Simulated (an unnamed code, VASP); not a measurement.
## Cross-check of CsSnBr3 between VASP and the unnamed code

Aim: how closely do two programs agree when they are given the same cell, functional and k mesh?

Calculated with the unnamed code; plane waves, with VASP 6.6.1 beside it; band structure at HSE06.

## (1) Starting point

It takes space group Pm-3m (No. 221, cubic). The conventional cell has a = 5.796 Å, b = 5.796 Å, c = 5.796 Å, α = 90.00°, β = 90.00°, γ = 90.00°. Cs has 12 Br at 4.10 Å nearest. Sn has 6 Br at 2.90 Å nearest. Br has 2 Sn at 2.90 Å and 4 Cs at 4.10 Å nearest. Farther neighbours and most contacts between anions are not listed.

## (2) the unnamed code: band structure, HSE06

The unnamed code runs on its default PAW (the set named soft_2) files.

The same path points are solved in both programs, so levels can be compared one by one.

The input, input.yaml:

```yaml
crystal:
  lattice:
    - [5.7956, 0.0, 0.0]
    - [0.0, 5.7956, 0.0]
    - [0.0, 0.0, 5.7956]
  atoms:
    - { symbol: Cs, position: [0.0, 0.0, 0.0] }
    - { symbol: Sn, position: [0.5, 0.5, 0.5] }
    - { symbol: Br, position: [0.0, 0.5, 0.5] }
    - { symbol: Br, position: [0.5, 0.5, 0.0] }
    - { symbol: Br, position: [0.5, 0.0, 0.5] }
hamiltonian:
  xc: { exchange: pbe, correlation: pbe, exx: { coeff: 0.25, omega: 0.2 } }
  pseudopotentials: { kind: paw }
kpoints:
  mp_grid: { grid: [3, 3, 3] }
  band_path:
    path:
      - [0.0, 0.0, 0.0]
      - [0.0, 0.28571, 0.0]
      - [0.0, 0.5, 0.0]
      - [0.28571, 0.5, 0.0]
      - [0.42857, 0.42857, 0.0]
      - [0.14286, 0.14286, 0.0]
      - [0.07143, 0.07143, 0.07143]
      - [0.35714, 0.35714, 0.35714]
      - [0.5, 0.5, 0.5]
      - [0.35714, 0.5, 0.35714]
      - [0.07143, 0.5, 0.07143]
      - [0.5, 0.5, 0.14286]
      - [0.5, 0.5, 0.5]
    npoints: 1
scf:
  occupations: { method: gaussian, width: 0.03 }
  n_extra_bands: 8
output:
  forces: true
  stress: true
  eigenvalues: true
```

Run with:

```console
dft run input.yaml --threads 4 --pin off --max-ram 9216MiB --backend cpu --events-out ev --progress --plain --runs-dir out
```

Numbers of over 12 decimals in the logs are rounded to 6 here.

Log:

```text
Warning: output.stress: scf.convergence.dr2_threshold = 1e-7 eV (the SCF's general default) is looser than the 5e-10 eV advised for a printed stress (1e-10 eV for each atom of the cell: 5). What an SCF threshold leaves in a stress goes as its square root, and in the free energy as the threshold itself, and one threshold admits the most on a small cell: [figures from the program's tests cut] Set scf.convergence.dr2_threshold to 5e-10 eV or tighter. The threshold is an SCF's pass mark: one that does not reach it within its budget of iterations ends unconverged, or closes short of it on a stop that the run arms, and scf.convergence.dr2_threshold's page says what that costs each kind of run
Warning: output.stress: scf.exx.energy_threshold = 1e-6 eV is looser than the 5e-8 eV advised for a stress under a hybrid functional (1e-8 eV for each atom of the cell: 5). Every SCF of the exchange loop can meet its threshold on dr2 while the loop round them stops early: no threshold on dr2 bounds what that leaves in the stress. Set scf.exx.energy_threshold to 5e-8 eV or tighter. The threshold is the loop's pass mark: a loop that does not reach it within its budget of cycles ends unconverged, and scf.exx.energy_threshold's page has the law
scf.n_extra_bands = 8 over 22 filled bands (N_el = 44.0): the run solves 30 bands
Engine: dft, aarch64-unknown-linux-gnu
Pseudopotentials: kind: paw
Pseudopotential: Cs, paw, valence charge 9, recommended cutoff 420 eV (normal), Cs.paw
Pseudopotential: Sn, paw, valence charge 14, recommended cutoff 420 eV (normal), Sn.paw
Pseudopotential: Br, paw, valence charge 7, recommended cutoff 420 eV (normal), Br.paw
Functional definition: unnamed
  parameter a_1 = 0.25
  parameter omega_1 = 0.2/angstrom
  exchange = pbe_x + (-a_1)*pbe_x_sr(omega_1) + a_1*exact_x_sr(omega_1)
  correlation = pbe_c
Crystal: 5 atoms, lattice volume = 194.668 Å³
Basis set: ecut = 420 eV, 3791 PW (Γ), exchange–correlation on 80×80×80 points (8 copies of the dense FFT grid, shifted against one another)
Bands: 30, of which v1, the nominal top of the filled ones, is band 22 counted from 1 (21 counted from 0)
Symmetry: 48 space group operations
Space group: Pm-3m (ITA 221), of the structure as read, at distance tolerance 5.8e-5 Å
k-points: 4 of 27
Non-local potential: Cs, projectors of the file, l = 0: 3, l = 1: 2, l = 2: 2, l = 3: 2
Non-local potential: Sn, projectors of the file, l = 0: 2, l = 1: 2, l = 2: 2, l = 3: 2
Non-local potential: Br, projectors of the file, l = 0: 2, l = 1: 2, l = 2: 2
PAW form: soft (Blöchl's): semilocal exchange-correlation on the pseudo side does not see the compensation charge
PAW frozen core: Cs, regenerated for the run's functional, and the local potential with it (the file was generated under x = pbe(κ = 0.804, μ = 0.219515), c = pbe(β = 0.066725))
PAW frozen core: Sn, regenerated for the run's functional, and the local potential with it (the file was generated under x = pbe(κ = 0.804, μ = 0.219515), c = pbe(β = 0.066725))
PAW frozen core: Br, regenerated for the run's functional, and the local potential with it (the file was generated under x = pbe(κ = 0.804, μ = 0.219515), c = pbe(β = 0.066725))
PAW one-centre angular grid: Cs, 194 points (default); XC on 96 Gauss nodes
PAW one-centre angular grid: Sn, 590 points (default); XC on 64 Gauss nodes
PAW one-centre angular grid: Br, 110 points (default); XC on 64 Gauss nodes
Initial density: superposition of atomic densities (neutral atoms: chi_scale 0, normalization atom), corrected by the library's trained network
Initial wavefunctions: pseudopotential atomic-orbital guess
Functional: x = pbe(κ = 0.804, μ = 0.219515), c = pbe(β = 0.066725), warm-up for x = pbe(κ = 0.804, μ = 0.219515) + 0.25 (exact − pbe) at short range (hse, ω = 0.2 Å⁻¹), c = pbe(β = 0.066725)
SCF iter   1: F=—  HF=-20050.864065 eV  |F-HF|=—  |Δ(HF+E_count)|=         —  Δρ=1.68e-3  dr2=7.79e-3  ethr=1.77e-3  ⟨swp⟩=13.8  Hψ=641  notcnv=0
preconditioner: auto → none  [insulator: Δε(μ)=3.253 eV  Ē_g=10.827 eV  σ=0.030 eV  W_gap=1.00  n_scr=26 (ndim 8)  ℏωp=15.1 eV  f_vac=0.042  D(μ)=0.00/eV (n_scr^D=0)]
iter 2 solved again at ethr=7.84e-7 eV; its pass at ethr=1.77e-5 eV (dr2=3.45e-4 eV) is discarded
SCF iter   2: F=-20050.863015 eV  HF=-20050.862952 eV  |F-HF|=6.27e-5  |Δ(HF+E_count)|=   1.11e-3  Δρ=5.00e-4  dr2=3.46e-4  ethr=7.84e-7  ⟨swp⟩=3.0  Hψ=642  notcnv=0
SCF 1 stopped early in 2 iterations: F = -20050.863015 eV  dr2 = 3.46e-4
  greatest PAW one-centre occupation: 0.992 electrons in one spin orbital (limit 2), on the Sn atom at site 1 (counted from 0), in its partial waves of l = 2
Initial density: handed on by an earlier stage of this run
Initial wavefunctions: those handed on with the density
Functional: x = pbe(κ = 0.804, μ = 0.219515) + 0.25 (exact − pbe) at short range (hse, ω = 0.2 Å⁻¹), c = pbe(β = 0.066725)
Exchange kernel: α = 0.2500, screened, ω = 0.2000 Å⁻¹, Wigner–Seitz truncation, v(0) = 1121.6909 eV·Å³, q-mesh 3×3×3, nearest image of the exchange supercell L = 17.39 Å, pair-density grid 25×25×25, without the augmentation charges, whose exchange is taken in its separable form by FFT convolution over the k-point mesh (sized by the pseudopotential files, 40×40×40 at the most), smooth part of the exact exchange by density-matrix convolution
Frozen-core exchange: fock
SCF iter   1: F=—  HF=-20065.629988 eV  |F-HF|=—  |Δ(HF+E_count)|=         —  Δρ=3.72e-3  dr2=2.88e-2  ethr=7.86e-6  ⟨swp⟩=9.5  Hψ=610  notcnv=0
preconditioner: auto → none  [insulator: Δε(μ)=3.829 eV  Ē_g=10.231 eV  σ=0.030 eV  W_gap=1.00  n_scr=26 (ndim 8)  ℏωp=13.6 eV  f_vac=0.042  D(μ)=0.00/eV (n_scr^D=0)]
SCF iter   2: F=—  HF=-20065.619540 eV  |F-HF|=—  |Δ(HF+E_count)|=   1.04e-2  Δρ=1.48e-3  dr2=3.23e-3  ethr=7.86e-6  ⟨swp⟩=4.2  Hψ=327  notcnv=0
SCF iter   3: F=—  HF=-20065.625910 eV  |F-HF|=—  |Δ(HF+E_count)|=   6.37e-3  Δρ=6.58e-4  dr2=9.93e-4  ethr=5.24e-6  ⟨swp⟩=4.2  Hψ=298  notcnv=0
SCF iter   4: F=—  HF=-20065.625567 eV  |F-HF|=—  |Δ(HF+E_count)|=   3.44e-4  Δρ=8.35e-5  dr2=2.70e-5  ethr=2.11e-6  ⟨swp⟩=3.2  Hψ=226  notcnv=0
SCF iter   5: F=-20065.625637 eV  HF=-20065.625638 eV  |F-HF|=1.61e-6  |Δ(HF+E_count)|=   7.17e-5  Δρ=3.82e-5  dr2=5.31e-6  ethr=3.31e-8  ⟨swp⟩=4.5  Hψ=325  notcnv=0
SCF 2 stopped early in 5 iterations: F = -20065.625637 eV  dr2 = 5.31e-6
  greatest PAW one-centre occupation: 0.993 electrons in one spin orbital (limit 2), on the Sn atom at site 1 (counted from 0), in its partial waves of l = 2
hybrid outer 1: dexx = +8.717e-3 eV, tail = 6.80e-5 eV
Exchange kernel: α = 0.2500, screened, ω = 0.2000 Å⁻¹, Wigner–Seitz truncation, v(0) = 1121.6909 eV·Å³, q-mesh 3×3×3, nearest image of the exchange supercell L = 17.39 Å, pair-density grid 25×25×25, without the augmentation charges, whose exchange is taken in its separable form by FFT convolution over the k-point mesh (sized by the pseudopotential files, 40×40×40 at the most), smooth part of the exact exchange by density-matrix convolution
Frozen-core exchange: fock
SCF iter   1: F=—  HF=-20065.626148 eV  |F-HF|=—  |Δ(HF+E_count)|=         —  Δρ=2.59e-5  dr2=6.77e-7  ethr=7.73e-7  ⟨swp⟩=5.0  Hψ=300  notcnv=0
preconditioner: auto → none  [insulator: Δε(μ)=3.832 eV  Ē_g=10.217 eV  σ=0.030 eV  W_gap=1.00  n_scr=26 (ndim 8)  ℏωp=13.6 eV  f_vac=0.045  D(μ)=0.00/eV (n_scr^D=0)]
SCF iter   2: F=—  HF=-20065.626150 eV  |F-HF|=—  |Δ(HF+E_count)|=   2.35e-6  Δρ=1.88e-5  dr2=5.26e-7  ethr=1.25e-9  ⟨swp⟩=5.2  Hψ=421  notcnv=0
SCF iter   3: F=—  HF=-20065.626150 eV  |F-HF|=—  |Δ(HF+E_count)|=   1.73e-7  Δρ=7.77e-6  dr2=4.96e-8  ethr=1.12e-9  ⟨swp⟩=3.2  Hψ=246  notcnv=0
SCF iter   4: F=-20065.626150 eV  HF=-20065.626150 eV  |F-HF|=2.51e-10  |Δ(HF+E_count)|=   2.12e-9  Δρ=1.13e-6  dr2=6.71e-9  ethr=9.84e-11  ⟨swp⟩=3.8  Hψ=291  notcnv=0
SCF 3 converged in 4 iterations: F = -20065.626150 eV  dr2 = 6.71e-9
  Residual-converged pass: ⟨swp⟩=4.0  Hψ=301  notcnv=0  max |occ|·‖R‖ = 2.3e-6 eV (tolerance 2.4e-6 eV)  dr2=6.77e-9  dr2_onsite=1.88e-10  max |Δocc| = 0.0e0
hybrid outer 2: dexx = +7.960e-7 eV, tail = 3.31e-8 eV, Δε = 3.35e-3 eV (about 9.72e-5 eV left of the loop's levels)
NSCF: frozen V_eff on 13 k-points
hybrid SCF converged: 2 outer / 9 inner (+2 warm-up), last move |dexx| = 7.96e-7 eV, tail = 3.31e-8 eV
Stability not checked: this state was not tested for a lower state beside it, because the functional holds exact exchange (a hybrid, or Hartree-Fock), whose exchange loop this test does not read (fock_operator; see scf.lower_state_search)
Free energy (F): -20065.626150 eV
Frozen-core exchange: fock
Harris-Foulkes:  -20065.626150 eV  (|F-HF|=2.51e-10)
Internal energy: -20065.626150 eV  (E = F + TS)
E sigma→0 (E₀):  -20065.626150 eV
Fermi energy:    4.776132 eV
--- Per-component energies (eV) ---
  E_band       = -345.551055
  E_kinetic    = 724.901371
  E_local      = -2505.050045  (includes V_loc(G=0)·N_el)
  E_nonlocal   = 206.096354
  E_hartree    = 1116.007148
  E_xc         = -1064.707957
  E_vxc        = -427.784548  (∫ρ·V_xc dr)
  E_exx        = -92.516034  (= α·E_x^exact, valence–valence)
  E_paw        = -16147.447565  (= ΣΔE_a)
  E_vpaw       = -390.696537  (= ΣTr[D̂ρ^β])
  E_aug_tail   = -0.000002  (compensation charges beyond the density's cutoff)
  E_ewald      = -2301.921647
  E_core_change = -0.987781  (= ΣΔE_core)
  E_smearing   = -0.000000  (= −TS)
  E_closure    = 0.000007  (closes the sum)
  Σ components = -20065.626150   (vs F -20065.626150, Δ=0.00e0)
--- Forces (eV/Å), atoms counted from 1 ---
  atom   1  Cs    -0.00000000    -0.00000000    -0.00000000
  atom   2  Sn     0.00000000    -0.00000000    -0.00000000
  atom   3  Br     0.00000000    -0.00000000    -0.00000000
  atom   4  Br     0.00000000     0.00000000    -0.00000000
  atom   5  Br    -0.00000000    -0.00000000     0.00000000
  max |Σ_I F_I| component: 3.19e-29 eV/Å
--- Stress (GPa, compression-positive) ---
        0.279111      -0.000000       0.000000
        0.000000       0.279111       0.000000
        0.000000       0.000000       0.279111
  P = ⅓ Tr σ = 0.2791 GPa (2.791 kbar)
--- Band table (eV) ---
  k-point 0: bands = [... 18 lower, 0.7799, 0.9615, 0.9615, 0.9615, 7.2970, 8.2971, 8.2971, 8.9831, ... 4 higher]
  k-point 1: bands = [... 18 lower, 0.6757, 0.8485, 0.8485, 1.6346, 7.5543, 8.3252, 8.9795, 9.0808, ... 4 higher]
  k-point 2: bands = [... 18 lower, 0.6430, 0.7798, 1.1673, 2.3498, 7.0826, 7.3474, 9.0314, 9.3425, ... 4 higher]
  k-point 3: bands = [... 18 lower, 1.1433, 1.1433, 1.1888, 2.8601, 6.6924, 6.6924, 7.2116, 9.0417, ... 4 higher]
```

Wall time 63 s (4 threads of Arm Neoverse V2, shared host); peak memory 1.8 GiB.

## (3) VASP: band structure, HSE06

The same cell, functional, mesh and smearing now go to VASP, with its own data sets and cutoff.

Lines of VASP's logs that name or quote its potential files are left out.

The input, INCAR:

```
SYSTEM = CsSnBr3
PREC = Accurate
ENCUT = 350
EDIFF = 1E-06
NELM = 100
ISMEAR = 0
SIGMA = 0.03
LREAL = .FALSE.
ALGO = Normal
LHFCALC = .TRUE.
AEXX = 0.25
GGA = PE
HFSCREEN = 0.2
LASPH = .TRUE.
NBANDS = 28
PRECFOCK = Fast
LORBIT = 11
LWAVE = .FALSE.
LCHARG = .FALSE.
KPAR = 2
```

The input, POSCAR:

```
CsSnBr3
1.0
    5.7956000000      0.0000000000      0.0000000000
    0.0000000000      5.7956000000      0.0000000000
    0.0000000000      0.0000000000      5.7956000000
Cs Sn Br
1 1 3
Direct
    0.0000000000      0.0000000000      0.0000000000
    0.5000000000      0.5000000000      0.5000000000
    0.0000000000      0.5000000000      0.5000000000
    0.5000000000      0.5000000000      0.0000000000
    0.5000000000      0.0000000000      0.5000000000
```

The input, KPOINTS:

```
Automatic mesh
0
Gamma
3 3 3
0 0 0
```

The input, KPOINTS_OPT:

```
Line mode
8
Line-mode
Reciprocal
  0.00000000   0.00000000   0.00000000 GAMMA
  0.00000000   0.50000000   0.00000000 X

  0.00000000   0.50000000   0.00000000 X
  0.50000000   0.50000000   0.00000000 M

  0.50000000   0.50000000   0.00000000 M
  0.00000000   0.00000000   0.00000000 GAMMA

  0.00000000   0.00000000   0.00000000 GAMMA
  0.50000000   0.50000000   0.50000000 R

  0.50000000   0.50000000   0.50000000 R
  0.00000000   0.50000000   0.00000000 X

  0.50000000   0.50000000   0.00000000 M
  0.50000000   0.50000000   0.50000000 R
```

The projector-augmented-wave data sets are Cs_sv, Sn_d and Br (PBE family, release 64).

Run with:

```console
mpirun -np 4 vasp_std
```

Log:

```text
[banner, memory and clock lines left out]
running    4 mpi-ranks, on    1 nodes
 distrk:  each k-point on    2 cores,    2 groups
 distr:  one band on    1 cores,    2 groups

 POSCAR found type information on POSCAR CsSnBr
 POSCAR found :  3 types and       5 ions
 LDA part: xc-table for (Slater+PW92), standard interpolation
 found WAVECAR, reading the header
 POSCAR, INCAR and KPOINTS ok, starting setup
 FFT: planning ... GRIDC
 FFT: planning ... GRID_SOFT
 FFT: planning ... GRID
 reading WAVECAR
 the WAVECAR file was read successfully
 initial charge from wavefunction
 entering main loop
       N       E                     dE             d eps       ncg     rms          rms(c)
DAV:   1    -0.190050301482E+02   -0.19005E+02   -0.22704E+00   236   0.118E+01    0.230E+00
DAV:   2    -0.190211225854E+02   -0.16092E-01   -0.12498E-01   252   0.179E+00    0.155E+00
DAV:   3    -0.190106398078E+02    0.10483E-01   -0.11373E-02   272   0.723E-01    0.935E-01
DAV:   4    -0.190086496647E+02    0.19901E-02   -0.52293E-03   252   0.395E-01    0.583E-01
DAV:   5    -0.190084239111E+02    0.22575E-03   -0.91066E-04   280   0.185E-01    0.353E-01
DAV:   6    -0.190083465950E+02    0.77316E-04   -0.10986E-04   260   0.831E-02    0.205E-01
DAV:   7    -0.190083273158E+02    0.19279E-04   -0.32419E-05   252   0.455E-02    0.118E-01
DAV:   8    -0.190083274436E+02   -0.12778E-06   -0.12009E-05   248   0.257E-02    0.670E-02
DAV:   9    -0.190083313686E+02   -0.39250E-05   -0.44187E-06   240   0.148E-02    0.384E-02
DAV:  10    -0.190083342124E+02   -0.28438E-05   -0.18380E-06   180   0.914E-03    0.224E-02
DAV:  11    -0.190083361317E+02   -0.19193E-05   -0.10239E-06   164   0.667E-03    0.131E-02
DAV:  12    -0.190083373705E+02   -0.12387E-05   -0.52915E-07   160   0.454E-03    0.771E-03
DAV:  13    -0.190083380055E+02   -0.63500E-06   -0.26862E-07   160   0.309E-03
   1 F= -.19008338E+02 E0= -.19008338E+02  d E =-.124735E-12
 Start KPOINTS_OPT (optional k-point list driver)
k-point batch [1-4\48]
       N       E                     dE             ncg
DAV:   1    -0.237165703135E+03   -0.83759E+03      224
DAV:   2    -0.157856593908E+04   -0.13414E+04      252
DAV:   3    -0.181138889838E+04   -0.23282E+03      252
DAV:   4    -0.182383129510E+04   -0.12442E+02      264
DAV:   5    -0.182414972364E+04   -0.31843E+00      284
DAV:   6    -0.182415913747E+04   -0.94138E-02      296
DAV:   7    -0.182415942266E+04   -0.28519E-03      284
DAV:   8    -0.182415943362E+04   -0.10964E-04      288
DAV:   9    -0.182415943395E+04   -0.32758E-06      204
[...]
k-point batch [45-48\48]
       N       E                     dE             ncg
DAV:   1    -0.145045038948E+03   -0.39035E+04      224
DAV:   2    -0.152831257859E+04   -0.13833E+04      256
DAV:   3    -0.176723540050E+04   -0.23892E+03      272
DAV:   4    -0.178248794813E+04   -0.15253E+02      244
DAV:   5    -0.178293818798E+04   -0.45024E+00      276
DAV:   6    -0.178295697275E+04   -0.18785E-01      300
DAV:   7    -0.178295754108E+04   -0.56833E-03      320
DAV:   8    -0.178295755443E+04   -0.13348E-04      252
DAV:   9    -0.178295755491E+04   -0.47771E-06      152
```

(Continued in part 2 of 2.)

[Lines on the potential files, build, host, timing and source positions are cut from VASP's logs without a mark.]

[Logs are printed without paths, hosts, clocks, repeated set-up lines and the standing remarks that a program may print on its own settings, such as how far it seeks lower states.]

[Hosts, paths, dates, database ids (printed as entryN), source tags and the programs' standing remarks are cut or masked in the printed files.]
